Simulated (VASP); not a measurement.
# KMgH3 (P4/mmm) in VASP: further runs

KMgH3 is run at these levels: r2SCAN; tasks: single point.

All numbers are computed with VASP 6.6.1; they aren't measurements. Logs are shortened: lines on timing, memory, paths and dates and some standing lists are left out, and cuts for length are marked.

**1. The cell of the first run**

It takes space group P4/mmm (No. 123, tetragonal). Conventional cell: a = 3.924 Å, b = 3.924 Å, c = 4.126 Å, α = 90.00°, β = 90.00°, γ = 90.00°. K (site symmetry 4/mmm) has 12 H at 2.77 to 2.85 Å and 8 Mg at 3.46 Å within 3.7 Å. Mg (site symmetry 4/mmm) has 6 H at 1.96 to 2.06 Å within 2.6 Å. Within 2.6 Å of H (site symmetry mmm) lie 2 Mg at 1.96 Å. Within 2.9 Å of H (site symmetry 4/mmm) lie 2 Mg at 2.06 Å and 4 K at 2.77 Å and 8 H at 2.85 Å.

**2. Single point, r2SCAN (strain -0.025 along x and y, +0.025 along z)**

The input, POSCAR:

```
KMgH3
1.0
    3.9243750000      0.0000000000      0.0000000000
    0.0000000000      3.9243750000      0.0000000000
    0.0000000000      0.0000000000      4.1256250000
K Mg H
1 1 3
Direct
    0.0000000000      0.0000000000      0.0000000000
    0.5000000000      0.5000000000      0.5000000000
    0.0000000000      0.5000000000      0.5000000000
    0.5000000000      0.0000000000      0.5000000000
    0.5000000000      0.5000000000      0.0000000000
```

The input, INCAR.step1:

```
SYSTEM = KMgH3
  PREC = Accurate
  ENCUT = 520
  ISMEAR = 0
  SIGMA = 0.05
  LREAL = .False.
  LASPH = .True.
  NELM = 60
  NBANDS = 15
  GGA = PE
  ALGO = Normal
  EDIFF = 1E-4
  LWAVE = .True.
  LCHARG = .False.
```

The input, INCAR.step2:

```
SYSTEM = KMgH3
  PREC = Accurate
  ENCUT = 520
  EDIFF = 1E-6
  ISMEAR = 0
  SIGMA = 0.05
  LREAL = .False.
  LASPH = .True.
  NELM = 60
  ALGO = Normal
  ISIF = 2
  LWAVE = .False.
  LCHARG = .True.
  METAGGA = R2SCAN
  LMIXTAU = .True.
  LELF = .True.
  LVHAR = .True.
  NBANDS = 15
  ISTART = 1
```

The input, KPOINTS:

```
Automatic mesh
0
Gamma
  6 6 6
  0 0 0
```

Potentials or basis: VASP PAW PBE potentials, release 64 (K_sv, Mg, H).

Command:

```sh
$ cat potpaw_PBE.64/K_sv/POTCAR potpaw_PBE.64/Mg/POTCAR potpaw_PBE.64/H/POTCAR > POTCAR
$ cp INCAR.step1 INCAR
$ mpirun -np 1 vasp_std > vasp.out
$ cp INCAR.step2 INCAR
$ mpirun -np 1 vasp_std > vasp.out
```

OUTCAR:

```text
SYSTEM = KMgH3
   PREC = Accurate
   ENCUT = 520
   EDIFF = 1E-6
   ISMEAR = 0
   LREAL = .False.
   LASPH = .True.
   NELM = 60
   ISIF = 2
   METAGGA = R2SCAN
   ISTART = 1

 ion  position               nearest neighbor table
   1  0.000  0.000  0.000-   2 3.46   2 3.46   2 3.46   2 3.46   2 3.46   2 3.46   2 3.46   2 3.46

   2  0.500  0.500  0.500-   3 1.96   4 1.96   4 1.96   3 1.96   5 2.06   5 2.06   1 3.46   1 3.46
                             1 3.46   1 3.46   1 3.46   1 3.46   1 3.46   1 3.46
   3  0.000  0.500  0.500-   2 1.96   2 1.96
   4  0.500  0.000  0.500-   2 1.96   2 1.96
   5  0.500  0.500  0.000-   2 2.06   2 2.06

  LATTYP: Found a simple tetragonal cell.
 ALAT       =     3.9243750000
 C/A-ratio  =     1.0512820513

  Lattice vectors:

 A1 = (   3.9243750000,   0.0000000000,   0.0000000000)
 A2 = (   0.0000000000,   3.9243750000,   0.0000000000)
 A3 = (   0.0000000000,   0.0000000000,   4.1256250000)

Analysis of symmetry for initial positions (statically):
=====================================================================
 Subroutine PRICEL returns:
 Original cell was already a primitive cell.

 Routine SETGRP: Setting up the symmetry group for a
 simple tetragonal supercell.

 Subroutine GETGRP returns: Found 16 space group operations
 (whereof 16 operations were pure point group operations)
 out of a pool of 16 trial point group operations.

The static configuration has the point symmetry D_4h.

Analysis of symmetry for dynamics (positions and initial velocities):
=====================================================================
 Subroutine PRICEL returns:
 Original cell was already a primitive cell.

 Routine SETGRP: Setting up the symmetry group for a
 simple tetragonal supercell.

 Subroutine GETGRP returns: Found 16 space group operations
 (whereof 16 operations were pure point group operations)
 out of a pool of 16 trial point group operations.

The dynamic configuration has the point symmetry D_4h.

 Subroutine INISYM returns: Found 16 space group operations
 (whereof 16 operations are pure point group operations),
 and found     1 'primitive' translations

----------------------------------------------------------------------------------------

                                     Primitive cell

  volume of cell :      63.5376

  direct lattice vectors                    reciprocal lattice vectors
     3.924375000  0.000000000  0.000000000     0.254817646  0.000000000  0.000000000
     0.000000000  3.924375000  0.000000000     0.000000000  0.254817646  0.000000000
     0.000000000  0.000000000  4.125625000     0.000000000  0.000000000  0.242387517

  length of vectors
     3.924375000  3.924375000  4.125625000     0.254817646  0.254817646  0.242387517

  position of ions in fractional coordinates (direct lattice)
     0.000000000  0.000000000  0.000000000
     0.500000000  0.500000000  0.500000000
     0.000000000  0.500000000  0.500000000
     0.500000000  0.000000000  0.500000000
     0.500000000  0.500000000  0.000000000

  ion indices of the primitive-cell ions
   primitive index   ion index
                 1           1
                 2           2
                 3           3
                 4           4
                 5           5

----------------------------------------------------------------------------------------

 KPOINTS: Automatic mesh

Automatic generation of k-mesh.
 Grid dimensions read from file:
 generate k-points for:    6    6    6

 Generating k-lattice:

  Cartesian coordinates                     Fractional coordinates (reciprocal lattice)
     0.042469608  0.000000000  0.000000000     0.166666667  0.000000000  0.000000000
     0.000000000  0.042469608  0.000000000     0.000000000  0.166666667  0.000000000
     0.000000000  0.000000000  0.040397920     0.000000000  0.000000000  0.166666667

  Length of vectors
     0.042469608  0.042469608  0.040397920

  Shift w.r.t. Gamma in fractional coordinates (k-lattice)
     0.000000000  0.000000000  0.000000000

 Subroutine IBZKPT returns following result:
 ===========================================

 Found     40 irreducible k-points:

 Following reciprocal coordinates:
            Coordinates               Weight
  0.000000  0.000000  0.000000      1.000000
  0.166667  0.000000  0.000000      4.000000
  0.333333  0.000000  0.000000      4.000000
  0.500000  0.000000  0.000000      2.000000
  0.166667  0.166667  0.000000      4.000000
  0.333333  0.166667  0.000000      8.000000
[... 16 lines left out ...]
  0.333333  0.000000  0.333333      8.000000
  0.500000  0.000000  0.333333      4.000000
 [... further k-points ...]
   k-points           NKPTS =     40   k-points in BZ     NKDIM =     40   number of bands    NBANDS=     15
   number of dos      NEDOS =    301   number of ions     NIONS =      5
   total plane-waves  NPLWV =  28800
   dimension x,y,z NGX =    30 NGY =   30 NGZ =   32
   dimension x,y,z NGXF=    60 NGYF=   60 NGZF=   64
   ions per type =               1   1   3
   NGX,Y,Z   is equivalent  to a cutoff of  12.71, 12.71, 12.89 a.u.
   NGXF,Y,Z  is equivalent  to a cutoff of  25.42, 25.42, 25.79 a.u.
 SYSTEM =  KMgH3
   PREC   = accura    normal or accurate (medium, high low for compatibility)
   ISTART =      1    job   : 0-new  1-cont  2-samecut
   ICHARG =      0    charge: 1-file 2-atom 10-const
   ISPIN  =      1    spin polarized calculation?
   LNONCOLLINEAR =      F non collinear calculations
   LSORBIT =      F    spin-orbit coupling
   LASPH  =      T    aspherical Exc in radial PAW
   ENCUT  =  520.0 eV  38.22 Ry    6.18 a.u.   7.30  7.30  7.67*2*pi/ulx,y,z
   NELM   =     60;   NELMIN=  2; NELMDL=  0     # of ELM steps
   EDIFF  = 0.1E-05   stopping-criterion for ELM
   LREAL  =      F    real-space projection
   EDIFFG = 0.1E-04   stopping-criterion for IOM
   NSW    =      0    number of steps for IOM
   IBRION =     -1    ionic relax: 0-MD 1-quasi-New 2-CG
   NFREE  =      0    steps in history (QN), initial steepest desc. (CG)
   ISIF   =      2    stress and relaxation
   ISYM   =      2    0-nonsym 1-usesym 2-fastsym
   POTIM  = 0.5000    time-step for ionic-motion
   TEBEG  =    0.0;   TEEND  =   0.0 temperature during run
   PSTRESS=    0.0 pullay stress
   NELECT =      14.0000    total number of electrons
   NUPDOWN=      -1.0000    fix difference up-down
   EMIN   =  10.00;   EMAX   =-10.00  energy-range for DOS
   EFERMI =   0.00;   METHOD = LEGACY
   ISMEAR =     0;   SIGMA  =   0.05  broadening in eV -4-tet -1-fermi 0-gaus
   EFERMI_NEDOS =   21; number of points for ismear=-14 and -15
   IALGO  =     38    algorithm
   IMIX   =      4    mixing-type and parameters
     AMIX     =   0.40;   BMIX     =  1.00
     AMIX_MAG =   1.60;   BMIX_MAG =  1.00
  volume/ion in A,a.u.               =      12.71        85.75
  Fermi-wavevector in a.u.,A,eV,Ry     =   0.988797  1.868556 13.302689  0.977720
  Thomas-Fermi vector in A             =   2.120350
   LORBIT       =      0    0 simple, 1 ext, 2 COOP (PROOUT), +10 PAW based schemes
   METAGGA = R2SCAN    functional components
   LHFCALC =     F    Hartree Fock is set to
   AEXX    =    0.0000 exact exchange contribution
   IVDW    =     0    specifies the selected vdW correction
   LEPSILON=     F    determine dielectric tensor
   LRPA    =     F    only Hartree local field effects (RPA)
 non-spin polarized calculation
 Gauss-broadening in eV      SIGMA  =   0.05
  energy-cutoff  :      520.00
  volume of cell :       63.54
 maximum number of plane-waves:      1732
 NGX is ok and might be reduce to    30
   NGX = 15   NGY = 15   NGZ = 15

 number of electron      14.0000000 magnetization

 Free energy of the ion-electron system (eV)
  ---------------------------------------------------
  ext. energy  EPLUGINS =         0.00000000
  ---------------------------------------------------
  free energy    TOTEN  =       -22.30957684 eV

  energy without entropy =      -22.30957684  energy(sigma->0) =      -22.30957684

 E-fermi :  -0.1297     XC(G=0):  -8.8021

 val. band max:       -0.4376861632   @ k =   0.0000   0.0000   0.5000
 cond. band min:       2.7256950591   @ k =   0.5000   0.5000   0.5000
 fundamental gap:      3.1633812223
 Fermi energy:        -0.1296715652

 k-point     1 :       0.0000    0.0000    0.0000
  band No.  band energies     occupation
      1     -30.5479      2.00000
      2     -13.2613      2.00000
      3     -13.2204      2.00000
      4     -13.2204      2.00000
      5      -6.0105      2.00000
      6      -1.0137      2.00000
      7      -0.8066      2.00000
      8       5.6204      0.00000
      9       6.3873      0.00000
     10       6.3873      0.00000
     11       8.1572      0.00000
     12       8.7694      0.00000
     13       9.4036      0.00000
     14       9.4036      0.00000
     15       9.7453      0.00000

 k-point     2 :       0.1667    0.0000    0.0000
  band No.  band energies     occupation
      1     -30.5440      2.00000
      2     -13.2949      2.00000
      3     -13.2547      2.00000
      4     -13.2143      2.00000
      5      -5.7287      2.00000
      6      -1.2816      2.00000
      7      -0.8468      2.00000
      8       5.5299      0.00000
      9       6.2851      0.00000
     10       6.4966      0.00000
     11       7.7540      0.00000
     12       8.6854      0.00000
     13       9.3087      0.00000
     14       9.5227      0.00000
     15       9.6820      0.00000
[... 365 lines left out ...]
      3     -13.3743      2.00000
      4     -13.1913      2.00000
      5      -4.2845      2.00000
      6      -2.1038      2.00000
      7      -1.7851      2.00000
      8       4.8642      0.00000
      9       5.9844      0.00000
     10       6.5572      0.00000
     11       7.7631      0.00000
     12       9.0612      0.00000
     13       9.2843      0.00000
     14      10.1680      0.00000
     15      10.4259      0.00000

 k-point    24 :       0.5000    0.0000    0.3333
  band No.  band energies     occupation
      1     -30.5261      2.00000
      2     -13.4663      2.00000
      3     -13.3618      2.00000
      4     -13.1854      2.00000
      5      -3.7199      2.00000
      6      -2.7144      2.00000
      7      -1.7365      2.00000
      8       4.3708      0.00000
      9       6.3424      0.00000
     10       6.7194      0.00000
     11       7.7389      0.00000
     12       8.4380      0.00000
     13       9.5915      0.00000
     14       9.6373      0.00000
     15      10.9537      0.00000

 [... further k-points ...]

------------------------ aborting loop because EDIFF is reached ----------------------------------------

  FORCE on cell =-STRESS in cart. coord.  units (eV):
  Direction    XX          YY          ZZ          XY          YZ          ZX
  --------------------------------------------------------------------------------------
  -------------------------------------------------------------------------------------
  Total        0.3240270      0.3240270     -0.6967107      0.0000000      0.0000000      0.0000000
  in kB        8.1707322      8.1707322    -17.5684051      0.0000000      0.0000000      0.0000000
  external PRESSURE =      -0.4089802 kB  Pullay stress =       0.0000000 kB

 VOLUME and BASIS-vectors are now :
 -----------------------------------------------------------------------------
  energy-cutoff  :      520.00
  volume of cell :       63.54
      direct lattice vectors                 reciprocal lattice vectors
     3.924375000  0.000000000  0.000000000     0.254817646  0.000000000  0.000000000
     0.000000000  3.924375000  0.000000000     0.000000000  0.254817646  0.000000000
     0.000000000  0.000000000  4.125625000     0.000000000  0.000000000  0.242387517

 POSITION                                       TOTAL-FORCE (eV/Angst)
 -----------------------------------------------------------------------------------
      0.00000      0.00000      0.00000         0.000000      0.000000      0.000000
      1.96219      1.96219      2.06281         0.000000      0.000000      0.000000
      0.00000      1.96219      2.06281         0.000000      0.000000      0.000000
      1.96219      0.00000      2.06281         0.000000      0.000000      0.000000
      1.96219      1.96219      0.00000         0.000000      0.000000      0.000000
 -----------------------------------------------------------------------------------
    total drift:                               -0.000000     -0.000000     -0.000000

  FREE ENERGIE OF THE ION-ELECTRON SYSTEM (eV)
  ---------------------------------------------------
  free  energy   TOTEN  =       -22.3095768366 eV

  energy  without entropy=      -22.3095768366  energy(sigma->0) =      -22.30957684
```

Run time: 93 s. Hardware: 1 thread of AMD EPYC 7R13 (Zen 3), shared host; peak memory 0.17 GiB.

Results:

- Free energy: -22.3096 eV
- Pressure: 0.0 GPa
- Band gap on the k mesh: 3.16 eV (least direct gap 5.19 eV)

Levels at points of the mesh, in eV from the valence-band top:
```
           k point  band 4  band 5  band 6  band 7  band 8  band 9  band 10  band 11
(0.00, 0.00, 0.00)  -12.78   -5.57   -0.58   -0.37    6.06    6.82     6.82     8.59
(0.50, 0.00, 0.00)  -12.76   -3.76   -2.80   -0.03    5.66    6.36     6.51     8.42
(0.50, 0.50, 0.00)  -12.77   -2.70   -1.98   -1.98    4.29    6.91     7.33     7.33
(0.00, 0.00, 0.50)  -12.77   -4.06   -2.72    0.00    6.25    6.25     6.53     8.51
(0.50, 0.00, 0.50)  -12.74   -2.98   -2.08   -1.81    4.27    7.11     7.73     7.87
(0.50, 0.50, 0.50)  -12.91   -2.18   -2.18   -2.03    3.16    6.24     6.49     6.49
```

Caveat: the cell differs from its parent crystal (strain -0.025 along x and y, +0.025 along z); the PAW data sets were made with another functional, which shifts forces and pressure a little.

**3. Single point, r2SCAN (strain +0.000 along x and y, +0.025 along z)**

POSCAR: that of step 2 with these lines changed.

```diff
@@ -2,4 +2,4 @@
 1.0
-    3.9243750000      0.0000000000      0.0000000000
-    0.0000000000      3.9243750000      0.0000000000
+    4.0250000000      0.0000000000      0.0000000000
+    0.0000000000      4.0250000000      0.0000000000
     0.0000000000      0.0000000000      4.1256250000
```

The input, INCAR.step1:

```
SYSTEM = KMgH3
ALGO = Normal
EDIFF = 1E-4
ENCUT = 520
GGA = PE
ISMEAR = 0
LASPH = .TRUE.
LCHARG = .FALSE.
LREAL = .FALSE.
LWAVE = .TRUE.
NBANDS = 15
NELM = 80
PREC = Accurate
SIGMA = 0.05
```

The input, INCAR.step2:

```
SYSTEM = KMgH3
ALGO = Normal
EDIFF = 1E-6
ENCUT = 520
ISIF = 2
ISMEAR = 0
ISTART = 1
LASPH = .TRUE.
LCHARG = .FALSE.
LMIXTAU = .TRUE.
LREAL = .FALSE.
LWAVE = .FALSE.
METAGGA = R2SCAN
NBANDS = 15
NELM = 80
PREC = Accurate
SIGMA = 0.05
```

The input, KPOINTS:

```
k-points
0
G
  6 6 6
  0 0 0
```

Potentials or basis: VASP PAW PBE potentials, release 64 (K_sv, Mg, H).

Command:

```sh
$ cat potpaw_PBE.64/K_sv/POTCAR potpaw_PBE.64/Mg/POTCAR potpaw_PBE.64/H/POTCAR > POTCAR
$ cp INCAR.step1 INCAR
$ mpirun -np 1 vasp_std > vasp.out
$ cp INCAR.step2 INCAR
$ mpirun -np 1 vasp_std > vasp.out
```

Wall time 87 s (1 thread of AMD EPYC 7R13 (Zen 3), shared host); peak memory 0.17 GiB.

Results (log left out):

| Property | Result |
| --- | --- |
| Free energy | -22.3038 eV |
| Pressure | -1.9 GPa |
| Band gap on the k mesh | 2.98 eV (least direct gap 4.96 eV) |

Stress tensor (GPa, compression positive):
```
-1.50  0.00  0.00
 0.00 -1.50  0.00
 0.00  0.00 -2.58
```

Levels at points of the mesh, in eV from the valence-band top:
```csv
k point,band 4,band 5,band 6,band 7,band 8,band 9,band 10,band 11
"(0.00, 0.00, 0.00)",-12.84,-5.38,-0.47,-0.37,6.13,6.50,6.50,8.64
"(0.50, 0.00, 0.00)",-12.82,-3.72,-2.67,-0.01,5.80,6.14,6.52,8.15
"(0.50, 0.50, 0.00)",-12.82,-2.68,-1.92,-1.92,4.26,6.69,7.44,7.44
"(0.00, 0.00, 0.50)",-12.83,-3.87,-2.63,0.00,6.08,6.08,6.53,8.22
"(0.50, 0.00, 0.50)",-12.81,-2.82,-1.97,-1.84,4.25,6.79,7.64,7.70
"(0.50, 0.50, 0.50)",-12.95,-2.06,-2.06,-1.98,2.98,6.18,6.29,6.29
```

Caveat: the cell differs from its parent crystal (strain +0.000 along x and y, +0.025 along z); the PAW data sets were made with another functional, which shifts forces and pressure a little. A k mesh can miss the band edges.

**4. Single point, r2SCAN (strain +0.025 along x and y, -0.025 along z)**

POSCAR: that of step 3 with these lines changed.

```diff
@@ -2,5 +2,5 @@
 1.0
-    4.0250000000      0.0000000000      0.0000000000
-    0.0000000000      4.0250000000      0.0000000000
-    0.0000000000      0.0000000000      4.1256250000
+    4.1256250000      0.0000000000      0.0000000000
+    0.0000000000      4.1256250000      0.0000000000
+    0.0000000000      0.0000000000      3.9243750000
 K Mg H
```

The input, INCAR.step1:

```
SYSTEM = KMgH3
  ALGO = Normal
  EDIFF = 1E-4
  ENCUT = 520
  GGA = PE
  ISMEAR = 0
  LASPH = .TRUE.
  LCHARG = .FALSE.
  LREAL = .FALSE.
  LWAVE = .TRUE.
  NBANDS = 15
  NELM = 80
  PREC = Accurate
  SIGMA = 0.05
```

The input, INCAR.step2:

```
SYSTEM = KMgH3
  ALGO = Normal
  EDIFF = 1E-6
  ENCUT = 520
  ISIF = 2
  ISMEAR = 0
  ISTART = 1
  LASPH = .TRUE.
  LCHARG = .TRUE.
  LELF = .TRUE.
  LMIXTAU = .TRUE.
  LREAL = .FALSE.
  LVHAR = .TRUE.
  LWAVE = .FALSE.
  METAGGA = R2SCAN
  NBANDS = 15
  NELM = 80
  PREC = Accurate
  SIGMA = 0.05
```

KPOINTS is that of step 3.

Command:

```sh
$ cat potpaw_PBE.64/K_sv/POTCAR potpaw_PBE.64/Mg/POTCAR potpaw_PBE.64/H/POTCAR > POTCAR
$ cp INCAR.step1 INCAR
$ mpirun -np 1 vasp_std > vasp.out
$ cp INCAR.step2 INCAR
$ mpirun -np 1 vasp_std > vasp.out
```

Run time: 100 s. Hardware: 1 thread of AMD EPYC 7R13 (Zen 3), shared host; peak memory 0.17 GiB.

Results (log left out):

* Free energy: -22.2923 eV
* Pressure: -1.8 GPa
* Band gap on the k mesh: 3.00 eV (least direct gap 4.97 eV)

Stress tensor (GPa, compression positive):
```
-2.53  0.00  0.00
 0.00 -2.53  0.00
 0.00  0.00 -0.25
```

Levels at points of the mesh, in eV from the valence-band top:
```tsv
k point	band 3	band 4	band 5	band 6	band 7	band 8	band 9	band 10	band 11	band 12
(0.00, 0.00, 0.00)	-12.85	-12.82	-5.38	-0.50	-0.33	6.14	6.14	6.91	8.50	9.10
(0.50, 0.00, 0.00)	-12.84	-12.80	-3.87	-2.63	0.00	5.74	6.46	6.51	8.26	9.42
(0.50, 0.50, 0.00)	-13.00	-12.79	-2.97	-1.88	-1.88	4.24	6.89	7.93	7.93	9.01
(0.00, 0.00, 0.50)	-12.83	-12.83	-3.56	-2.71	-0.01	5.87	5.87	6.54	8.03	9.52
(0.50, 0.00, 0.50)	-12.98	-12.81	-2.67	-2.04	-1.78	4.27	6.70	7.38	7.52	8.43
(0.50, 0.50, 0.50)	-12.95	-12.95	-2.14	-1.97	-1.97	3.00	6.19	6.19	6.41	10.73
```

Caveat: the cell differs from its parent crystal (strain +0.025 along x and y, -0.025 along z); the PAW data sets were made with another functional, which shifts forces and pressure a little.

**5. Overview**

```tsv
cell	gap on the mesh (eV)	pressure (GPa)
a = 3.924, b = 3.924, c = 4.126 Å, 5 atoms	3.16	0.0
a = 4.025, b = 4.025, c = 4.126 Å, 5 atoms	2.98	-1.9
a = 4.126, b = 4.126, c = 3.924 Å, 5 atoms	3.00	-1.8
```

Alike in all rows: task single point; level r2SCAN; potentials or basis VASP PAW PBE potentials, release 64 (K_sv, Mg, H); no spin polarisation; k mesh 6 × 6 × 6; cutoff (eV) 520; smearing gaussian 0.05 eV.

Caveats: the PAW data sets were made with another functional, which shifts forces and pressure a little.

Absolute energies hang on the potentials; compare differences alone.
